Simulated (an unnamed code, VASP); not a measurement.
# Cross-check of GaSe between VASP and the unnamed code

Aim: how closely do two programs agree when they are given the same cell, functional and k mesh? Of the first pair: The structure shown is the start of the unnamed-code relaxation below; VASP solves that cell, so the two are compared at the walk's first step.

Method: plane waves, with VASP 6.6.1 beside it; LDA, in the unnamed code.

## 1. The structure

It takes space group R3m (No. 160, trigonal). Conventional cell: a = 3.755 Å, b = 3.755 Å, c = 25.983 Å, α = 90.00°, β = 90.00°, γ = 120.00°. Ga has 1 Ga at 2.40 Å and 3 Se at 2.45 Å nearest. Nearest to Se lie 3 Ga at 2.45 Å. Nearest to Se lie 3 Ga at 2.45 Å. Farther neighbours and most contacts between anions are not listed.

As a file:

```cif
data_structure
_symmetry_space_group_name_H-M 'P 1'
_symmetry_Int_Tables_number 1
_cell_length_a 8.9282
_cell_length_b 8.9282
_cell_length_c 8.9282
_cell_angle_alpha 24.280
_cell_angle_beta 24.280
_cell_angle_gamma 24.280
_cell_volume 105.77
loop_
_atom_site_label
_atom_site_type_symbol
_atom_site_fract_x
_atom_site_fract_y
_atom_site_fract_z
_atom_site_occupancy
Ga1 Ga 0.95361 0.95361 0.95361 1
Ga2 Ga 0.04605 0.04605 0.04605 1
Se3 Se 0.24333 0.24333 0.24333 1
Se4 Se 0.42301 0.42301 0.42301 1
```

## 2. The unnamed code: relaxation, LDA

The unnamed code runs on its default PAW (the set named soft_2) files.

The two programs are compared at the cell with which this relaxation starts, whose forces are those of its first step.

The input, input.yaml:

```yaml
crystal:
  lattice:
    - [1.8776072395, 1.0840370452, 8.6609556868]
    - [-1.8776072395, 1.0840370452, 8.6609556868]
    - [0.0, -2.1680740903, 8.6609556868]
  atoms:
    - { symbol: Ga, position: [0.953608382, 0.953608382, 0.953608382] }
    - { symbol: Ga, position: [0.0460548289, 0.0460548289, 0.0460548289] }
    - { symbol: Se, position: [0.243329913, 0.243329913, 0.243329913] }
    - { symbol: Se, position: [0.4230068761, 0.4230068761, 0.4230068761] }
kpoints:
  mp_grid: { grid: [6, 6, 6] }
hamiltonian:
  xc: lda
scf:
  occupations: { method: fixed }
output:
  forces: true
  stress: true
  eigenvalues: true
basis:
  ecutwfc: 260.0
relax:
  adjacent_minimum: "off"
  f_tol: 0.001
  max_steps: 60
  cell: { stress_tol: 0.01, fix: [volume] }
```

Run with:

```sh
$ dft run input.yaml --threads 8 --pin off --max-ram 14336MiB --backend cpu --events-out ev --progress --plain --runs-dir out
```

Numbers of over 12 decimals in the logs are rounded to 6 here.

What it wrote:

```text
Warning: basis.ecutwfc = 260 eV is below the records' recommended 420 eV, and the density's cutoff is lower with it unless basis.ecutrho_ratio is high enough to keep the records' density cutoff: compare with a run at a higher cutoff
basis.fft_grid_basis auto: the FFT boxes are laid along the combinations [[1, 0, -1], [0, 1, -1], [0, 0, 1]] of the cell's own vectors, 3.755, 3.755 and 8.928 Å long. The dense box has 20×20×48 points. Along the cell's own vectors, as sized, it would have 48×48×48, 5.76 times as many. Of the 6 symmetry operations that the crystal satisfies within crystal.symmetry.tolerance (time reversal apart; of a slab, those that  [...]
Engine: dft, x86_64-unknown-linux-gnu
Pseudopotentials: kind: paw
Pseudopotential: Ga, paw, valence charge 13, recommended cutoff 420 eV (normal), Ga.paw
Pseudopotential: Se, paw, valence charge 16, recommended cutoff 420 eV (normal), Se.paw
Functional definition: SPW92
  exchange = slater_x
  correlation = pw_c
Crystal: 4 atoms, lattice volume = 105.771 Å³
Basis set: ecut = 260 eV, 989 PW (Γ), FFT grids on a1−a3, a2−a3, a3
Bands: 35, of which v1, the nominal top of the filled ones, is band 29 counted from 1 (28 counted from 0)
Symmetry: 6 space group operations
Space group: R3m (ITA 160), of the structure as read, at distance tolerance 4.7e-5 Å
k-points: 32 of 216 (time reversal used)
Non-local potential: Ga, projectors of the file, l = 0: 2, l = 1: 2, l = 2: 3, l = 3: 1
Non-local potential: Se, projectors of the file, l = 0: 2, l = 1: 2, l = 2: 3, l = 3: 1
PAW form: soft (Blöchl's): semilocal exchange-correlation on the pseudo side does not see the compensation charge
PAW frozen core: Ga, regenerated for the run's functional, and the local potential with it (the file was generated under x = pbe(κ = 0.804, μ = 0.219515), c = pbe(β = 0.066725))
PAW frozen core: Se, regenerated for the run's functional, and the local potential with it (the file was generated under x = pbe(κ = 0.804, μ = 0.219515), c = pbe(β = 0.066725))
PAW one-centre angular grid: Ga, 590 points (default); XC on 64 Gauss nodes
PAW one-centre angular grid: Se, 590 points (default); XC on 64 Gauss nodes
Initial density: superposition of atomic densities (neutral atoms: chi_scale 0, normalization atom), corrected by the library's trained network
Initial wavefunctions: pseudopotential atomic-orbital guess
Functional: x = slater, c = lda
SCF iter   1: F=—  HF=-18180.755635 eV  |F-HF|=—  |Δ(HF+E_count)|=         —  Δρ=7.81e-3  dr2=2.44e-2  ethr=1.77e-3  ⟨swp⟩=4.0  Hψ=4029  notcnv=0  defer=107
preconditioner: auto → Resta (q_TF=auto, 2.468 Å⁻¹)  ε∞=3.3  [insulator: Δε(μ)=1.143 eV  Ē_g=14.637 eV  n_scr=30 (ndim 8)  ℏωp=22.3 eV  f_vac=0.194  ε∞_Penn≈3.3]
SCF iter   2: F=—  HF=-18180.499342 eV  |F-HF|=—  |Δ(HF+E_count)|=   2.56e-1  Δρ=7.99e-3  dr2=4.55e-2  ethr=4.20e-5  ⟨swp⟩=2.2  Hψ=2376  notcnv=0  defer=128
SCF iter   3: F=—  HF=-18180.491121 eV  |F-HF|=—  |Δ(HF+E_count)|=   8.22e-3  Δρ=3.48e-3  dr2=8.99e-3  ethr=4.20e-5  ⟨swp⟩=3.0  Hψ=2061  notcnv=0  defer=128
SCF iter   4: F=—  HF=-18180.486580 eV  |F-HF|=—  |Δ(HF+E_count)|=   4.54e-3  Δρ=7.28e-4  dr2=1.37e-3  ethr=1.55e-5  ⟨swp⟩=2.0  Hψ=1380  notcnv=0  defer=128
SCF iter   5: F=—  HF=-18180.486133 eV  |F-HF|=—  |Δ(HF+E_count)|=   4.47e-4  Δρ=1.93e-4  dr2=3.00e-5  ethr=2.37e-6  ⟨swp⟩=3.0  Hψ=2072  notcnv=0  defer=128
SCF iter   6: F=—  HF=-18180.486160 eV  |F-HF|=—  |Δ(HF+E_count)|=   2.71e-5  Δρ=5.99e-5  dr2=2.31e-6  ethr=5.17e-8  ⟨swp⟩=2.0  Hψ=1719  notcnv=0  defer=40
SCF iter   7: F=—  HF=-18180.486160 eV  |F-HF|=—  |Δ(HF+E_count)|=   2.65e-8  Δρ=9.49e-6  dr2=2.14e-7  ethr=3.98e-9  ⟨swp⟩=2.0  Hψ=2008  notcnv=0  defer=40
SCF iter   8: F=-18180.486160 eV  HF=-18180.486160 eV  |F-HF|=9.32e-9  |Δ(HF+E_count)|=   9.34e-8  Δρ=2.88e-6  dr2=2.08e-8  ethr=1.72e-10  ⟨swp⟩=9.8  Hψ=4433  notcnv=0
SCF 1 converged in 8 iterations: F = -18180.486160 eV  dr2 = 2.08e-8
  greatest PAW one-centre occupation: 0.999 electrons in one spin orbital (limit 2), on the Se atom at site 3 (counted from 0), in its partial waves of l = 2
relax step   1: F+E_penalty+E_count = -18180.48616032 eV  Δ(F+E_penalty+E_count) = +0.000e0 eV  max|allowed force component| = 1.260e-1 eV/Å  Δτ_max = 0.0000 Å  P = -0.871 GPa  Ω = 105.771 Å³  fix = [volume]  reactions: volume -0.871 GPa  (8 SCF iters, dr2 threshold 1.00e-7 eV, accepted)
[...]
relax step  24: F+E_penalty+E_count = -18180.49163732 eV  Δ(F+E_penalty+E_count) = +1.159e-3 eV  max|allowed force component| = 7.207e-4 eV/Å  Δτ_max = 0.0000 Å  P = -0.984 GPa  Ω = 105.771 Å³  fix = [volume]  reactions: volume -0.984 GPa  stress off target by 1.13e-2 GPa on what of the cell is left free  SCF on the basis re-selected at this cell (its energy is not comparable with the rows above)  (7 SCF iters)
[...]
relax step  25: F+E_penalty+E_count = -18180.49163830 eV  Δ(F+E_penalty+E_count) = -9.876e-7 eV  max|allowed force component| = 4.328e-5 eV/Å  Δτ_max = 0.0001 Å  P = -0.982 GPa  Ω = 105.771 Å³  energy of the carried Pulay correction = +5.417e-7 eV  fix = [volume]  reactions: volume -0.982 GPa  (4 SCF iters, dr2 threshold 3.18e-10 eV, accepted)
[...]
relax step  26: F+E_penalty+E_count = -18180.48799818 eV  Δ(F+E_penalty+E_count) = +3.640e-3 eV  max|allowed force component| = 6.612e-4 eV/Å  Δτ_max = 0.0000 Å  P = -0.976 GPa  Ω = 105.771 Å³  fix = [volume]  reactions: volume -0.976 GPa  stress off target by 6.28e-3 GPa on what of the cell is left free  SCF on the basis re-selected at this cell (its energy is not comparable with the rows above)  (7 SCF iters)
basis re-selected at this cell: Δ(F+E_penalty+E_count) = +3.640e-3 eV, ΔP = +0.006 GPa vs the last step (what re-selecting the basis moved, of the pressure what is left beyond the Pulay correction that the steps carried, after the strain that the cell walked since its last selection, with what the two solves' SCF thresholds leave and, on support functions, any second-order correction that the steps lacked; it is no m [...]
SCF converged after 7 iterations
Free energy (F): -18180.487998 eV
Harris-Foulkes:  -18180.487998 eV  (|F-HF|=7.28e-12)
Internal energy: -18180.487998 eV  (E = F + TS)
E sigma→0 (E₀):  -18180.487998 eV
Fermi energy:    5.661068 eV
--- Per-component energies (eV) ---
  E_band       = -1036.809707
  E_kinetic    = 471.196842
  E_local      = -10558.561234  (includes V_loc(G=0)·N_el)
  E_nonlocal   = -285.951980
  E_hartree    = 5065.464485
  E_xc         = -344.394322
  E_vxc        = -313.528564  (∫ρ·V_xc dr)
  E_paw        = -7515.902105  (= ΣΔE_a)
  E_vpaw       = -480.840897  (= ΣTr[D̂ρ^β])
  E_aug_tail   = -0.052829  (compensation charges beyond the density's cutoff)
  E_ewald      = -5020.178540
  E_core_change = 7.891684  (= ΣΔE_core)
  E_smearing   = -0.000000  (= −TS)
  E_closure    = 0.000000  (closes the sum)
  Σ components = -18180.487998   (vs F -18180.487998, Δ=0.00e0)
--- Forces (eV/Å), atoms counted from 1 ---
  atom   1  Ga     0.00000000    -0.00000000    -0.00065936
  atom   2  Ga     0.00000000     0.00000000     0.00053687
  atom   3  Se     0.00000000     0.00000000     0.00015452
  atom   4  Se     0.00000000    -0.00000000    -0.00002486
  max |Σ_I F_I| component: 7.17e-6 eV/Å
--- Stress (GPa, compression-positive) ---
       -0.978754       0.000000       0.000000
        0.000000      -0.978754       0.000000
        0.000000       0.000000      -0.969332
  P = ⅓ Tr σ = -0.9756 GPa (-9.756 kbar)
--- Band table (eV; the first three rows and the last of 32) ---
  k-point 0: bands = [... 25 lower, 4.7529, 4.7529, 4.8692, 4.8692, 7.6074, 8.2377, 10.0975, 10.0975, ... 2 higher]
  k-point 1: bands = [... 25 lower, 3.6122, 4.3164, 4.4815, 5.0505, 8.5225, 8.6040, 10.0291, 10.5320, ... 2 higher]
  k-point 2: bands = [... 25 lower, 3.4404, 3.6436, 3.8591, 4.6817, 7.5538, 8.0842, 10.0710, 10.3245, ... 2 higher]
  k-point 31: bands = [... 25 lower, 4.7325, 4.8903, 4.8903, 5.6611, 6.9849, 8.2359, 10.0806, 10.0806, ... 2 higher]
--- Relaxed structure (16 steps of the walk, 15 accepted, 10 SCFs on fresh bases) ---
  F+E_penalty+E_count = -18180.48799818 eV   max|allowed force component| = 6.612e-4 eV/Å   (the final SCF, on the basis selected at the relaxed cell)
  cell:  # Å, volume = 105.7708 Å³
    - [1.868132, 1.078567, 8.749034]
    - [-1.868132, 1.078567, 8.749034]
    - [0, -2.157133, 8.749034]
  atoms:
    - { symbol: Ga, position: [0.953889, 0.953889, 0.953889] }
    - { symbol: Ga, position: [0.045786, 0.045786, 0.045786] }
    - { symbol: Se, position: [0.243118, 0.243118, 0.243118] }
    - { symbol: Se, position: [0.423207, 0.423207, 0.423207] }
```

It took 16 s on 8 threads of Intel Xeon 6975P-C (Granite Rapids), shared host; peak memory 0.5 GiB.

In the SCF lines HF is the Harris–Foulkes energy and dr2 the Hartree energy of the density residual, in eV; the loop may stop once dr2 is under the threshold and the program's other checks hold. Hψ counts applications of the Hamiltonian.

## 3. VASP: single point, LDA, start cell, pair 1

The same cell, functional (in two slightly different forms) and mesh now go to VASP, with its own data sets.

Lines of VASP's logs that name or quote its potential files are left out.

The input, INCAR:

```
SYSTEM = GaSe
PREC = Accurate
ENCUT = 400
EDIFF = 1E-06
NELM = 120
ISMEAR = 0
SIGMA = 0.01
LREAL = .FALSE.
ALGO = Normal
GGA = CA
NBANDS = 25
LORBIT = 11
LWAVE = .FALSE.
LCHARG = .FALSE.
ISIF = 2
LASPH = .TRUE.
GGA_COMPAT = .FALSE.
EFERMI = MIDGAP
KPAR = 2
```

The input, POSCAR:

```
GaSe
1.0
    1.8776070000      1.0840370000      8.6609560000
   -1.8776070000      1.0840370000      8.6609560000
    0.0000000000     -2.1680740000      8.6609560000
Ga Se
2 2
Direct
    0.9536083546      0.9536083546      0.9536083546
    0.0460548081      0.0460548081      0.0460548081
    0.2433299126      0.2433299126      0.2433299126
    0.4230068444      0.4230068444      0.4230068444
```

The input, KPOINTS:

```
Automatic mesh
0
Gamma
6 6 6
0 0 0
```

PAW data sets: Ga_d and Se (LDA family, release 64).

Run with:

```sh
$ mpirun -np 2 vasp_std
```

What it wrote:

```text
[banner, memory and clock lines left out]
running    2 mpi-ranks, on    1 nodes
 distrk:  each k-point on    1 cores,    2 groups
 distr:  one band on    1 cores,    1 groups

 POSCAR found type information on POSCAR GaSe
 POSCAR found :  2 types and       4 ions
 LDA part: xc-table for (Slater(with rela. corr.)+CA(PZ))
 , standard interpolation
 POSCAR, INCAR and KPOINTS ok, starting setup
 FFT: planning ... GRIDC
 FFT: planning ... GRID_SOFT
 FFT: planning ... GRID
 WAVECAR not read
 entering main loop
       N       E                     dE             d eps       ncg     rms          rms(c)
DAV:   1     0.249717157815E+03    0.24972E+03   -0.15949E+04  1616   0.175E+03
DAV:   2     0.123926678258E+02   -0.23732E+03   -0.23099E+03  1800   0.399E+02
DAV:   3    -0.170550172904E+02   -0.29448E+02   -0.29139E+02  2061   0.124E+02
DAV:   4    -0.179733017455E+02   -0.91828E+00   -0.91663E+00  1877   0.236E+01
DAV:   5    -0.179935858679E+02   -0.20284E-01   -0.20271E-01  2015   0.315E+00    0.547E+00
DAV:   6    -0.177011502854E+02    0.29244E+00   -0.42181E-01  2246   0.118E+01    0.331E+00
DAV:   7    -0.176267336923E+02    0.74417E-01   -0.26992E-01  1847   0.341E+00    0.602E-01
DAV:   8    -0.176260956189E+02    0.63807E-03   -0.30567E-02  1744   0.195E+00    0.285E-01
DAV:   9    -0.176259254905E+02    0.17013E-03   -0.31702E-03  2064   0.655E-01    0.870E-02
DAV:  10    -0.176258581385E+02    0.67352E-04   -0.56681E-04  1728   0.215E-01    0.313E-02
DAV:  11    -0.176258735085E+02   -0.15370E-04   -0.95277E-05  1904   0.163E-01    0.162E-02
DAV:  12    -0.176258752519E+02   -0.17435E-05   -0.17524E-05  1944   0.151E-01    0.118E-02
DAV:  13    -0.176258759568E+02   -0.70485E-06   -0.46267E-06  1608   0.434E-02
   1 F= -.17625876E+02 E0= -.17625876E+02  d E =0.000000E+00
```

From OUTCAR (step 3):

```text
ion  position               nearest neighbor table
   1  0.954  0.954  0.954-   2 2.40   3 2.45   3 2.45   3 2.45
   2  0.046  0.046  0.046-   1 2.40   4 2.45   4 2.45   4 2.45
   3  0.243  0.243  0.243-   1 2.45   1 2.45   1 2.45
   4  0.423  0.423  0.423-   2 2.45   2 2.45   2 2.45

  LATTYP: Found a trigonal (rhomboedric) cell.
 ALAT       =     8.9281970799
 COS(alpha) =     0.9115471349

 Subroutine GETGRP returns: Found  6 space group operations
 (whereof  6 operations were pure point group operations)

The static configuration has the point symmetry C_3v.

 Found     32 irreducible k-points:

   k-points           NKPTS =     32   k-points in BZ     NKDIM =     32   number of bands    NBANDS=     25

   dimension x,y,z NGX =    60 NGY =   60 NGZ =   60
   dimension x,y,z NGXF=   120 NGYF=  120 NGZF=  120

   ENCUT  =  400.0 eV  29.40 Ry    5.42 a.u.  14.56 14.56 14.56*2*pi/ulx,y,z

   NELECT =      38.0000    total number of electrons

 k-points in reciprocal lattice and weights: Automatic mesh
   0.00000000  0.00000000  0.00000000       0.005
   0.16666667  0.00000000  0.00000000       0.028
   0.33333333  0.00000000  0.00000000       0.028
   0.50000000  0.00000000  0.00000000       0.014
   0.16666667  0.16666667  0.00000000       0.028
   0.33333333  0.16666667  0.00000000       0.056
   0.50000000  0.16666667  0.00000000       0.056
  -0.33333333  0.16666667 -0.00000000       0.056
  -0.16666667  0.16666667  0.00000000       0.028
[...]
-0.33333333  0.50000000  0.33333333       0.028
   0.50000000  0.50000000  0.50000000       0.005

 average (electrostatic) potential at core
       1 -68.8724       2 -68.8718       3 -61.8910       4 -61.8907

 E-fermi :   2.9012

 k-point     1 :       0.0000    0.0000    0.0000
  band No.  band energies     occupation
    ...
     15       1.2162      2.00000
     16       1.2162      2.00000
     17       1.3427      2.00000
     18       1.3427      2.00000
     19       1.3599      2.00000
     20       4.0831      0.00000
     21       4.7045      0.00000
     22       6.5289      0.00000
     23       6.5289      0.00000
     24       7.9455      0.00000
    ...

 k-point     2 :       0.1667    0.0000    0.0000
  band No.  band energies     occupation
    ...
     15      -0.5017      2.00000
     16       0.1565      2.00000
     17       0.7845      2.00000
     18       0.9576      2.00000
     19       1.6760      2.00000
     20       5.0148      0.00000
     21       5.1001      0.00000
     22       6.4952      0.00000
     23       7.0010      0.00000
     24       7.4741      0.00000
    ...

 k-point     3 :       0.3333    0.0000    0.0000
  band No.  band energies     occupation
    ...
     15      -1.6425      2.00000
     16       0.0551      2.00000
     17       0.1170      2.00000
     18       0.3430      2.00000
     19       1.2782      2.00000
     20       4.0852      0.00000
     21       4.6261      0.00000
     22       6.5986      0.00000
     23       6.8995      0.00000
     24       7.3528      0.00000
    ...

  Total       -0.7973858     -0.7973859     -0.1003914      0.0000000      0.0000000      0.0000000
  in kB      -12.0785046    -12.0785067     -1.5206916      0.0000000      0.0000000      0.0000000
  external PRESSURE =      -8.5592343 kB  Pullay stress =       0.0000000 kB

  energy-cutoff  :      400.00
  volume of cell :      105.77
      direct lattice vectors                 reciprocal lattice vectors
     1.877607000  1.084037000  8.660956000     0.266296408  0.153746290  0.038486898
    -1.877607000  1.084037000  8.660956000    -0.266296408  0.153746290  0.038486898
     0.000000000 -2.168074000  8.660956000     0.000000000 -0.307492579  0.038486898

 POSITION                                       TOTAL-FORCE (eV/Angst)
 -----------------------------------------------------------------------------------
      0.00000      0.00000     24.77748         0.000000     -0.000000      0.030207
      0.00000      0.00000      1.19664         0.000000     -0.000000     -0.029026
      0.00000      0.00000      6.32241         0.000000      0.000000     -0.139922
      0.00000      0.00000     10.99093         0.000000     -0.000000      0.138741
 -----------------------------------------------------------------------------------
    total drift:                                0.000000      0.000009     -0.000747

  FREE ENERGIE OF THE ION-ELECTRON SYSTEM (eV)
  ---------------------------------------------------
  free  energy   TOTEN  =       -17.6258759568 eV

  energy  without entropy=      -17.6258759568  energy(sigma->0) =      -17.62587596

 total charge
# of ion       s       p       d       tot
------------------------------------------
    1        0.909   0.775   9.998  11.682
    2        0.909   0.775   9.998  11.682
    3        1.471   2.362   0.031   3.864
    4        1.471   2.362   0.031   3.864
--------------------------------------------------
tot          4.760   6.274  20.058  31.092

[... 3 further parts left out ...]
```

The run ends at a pressure of -0.86 GPa, with forces up to 0.14 eV/Å.

## 4. Differences

Known differences besides the potentials themselves: the two LDA forms differ slightly; fixed occupations in the unnamed code, narrow Gaussian smearing in VASP; the data sets hold 58 valence electrons in the unnamed code (on its default PAW (the set named soft_2) files) and 38 in VASP; the cutoff is 260 eV in the unnamed code and 400 eV in VASP; VASP's log shows a relativistic correction to its local exchange, the unnamed code's none; the unnamed code's log warns that its cutoff lies below the recommended one. Total energies have different zeros and are not compared.

Forces (eV/Å; atoms numbered as in POSCAR):

```csv
atom,"unnamed code x, y, z","VASP x, y, z"
Ga1,"0.000, 0.000, 0.043","0.000, 0.000, 0.030"
Ga2,"0.000, 0.000, -0.040","0.000, 0.000, -0.029"
Se3,"0.000, 0.000, -0.126","0.000, 0.000, -0.140"
Se4,"0.000, 0.000, 0.123","0.000, 0.000, 0.139"
```

The forces differ by 7.8 meV/Å r.m.s., which is 13.3 % of the r.m.s. force of 0.058 eV/Å (both taken over all components).

## 5. The unnamed code: relaxation, LDA

This run makes the geometry at which the two programs are then compared.

The structure compared here is the end of the unnamed-code relaxation.

This is the run of step 2 again, met here at its other cell.

(Continued in part 2 of 2.)

[Lines on the potential files, build, host, timing and source positions are cut from VASP's logs without a mark.]

[Logs are printed without paths, hosts, clocks, repeated set-up lines and the standing remarks that a program may print on its own settings, such as how far it seeks lower states.]

[Hosts, paths, dates, database ids (printed as entryN), source tags and the programs' standing remarks are cut or masked in the printed files.]

[VASP runs that did not converge can be left out without a line of their own.]
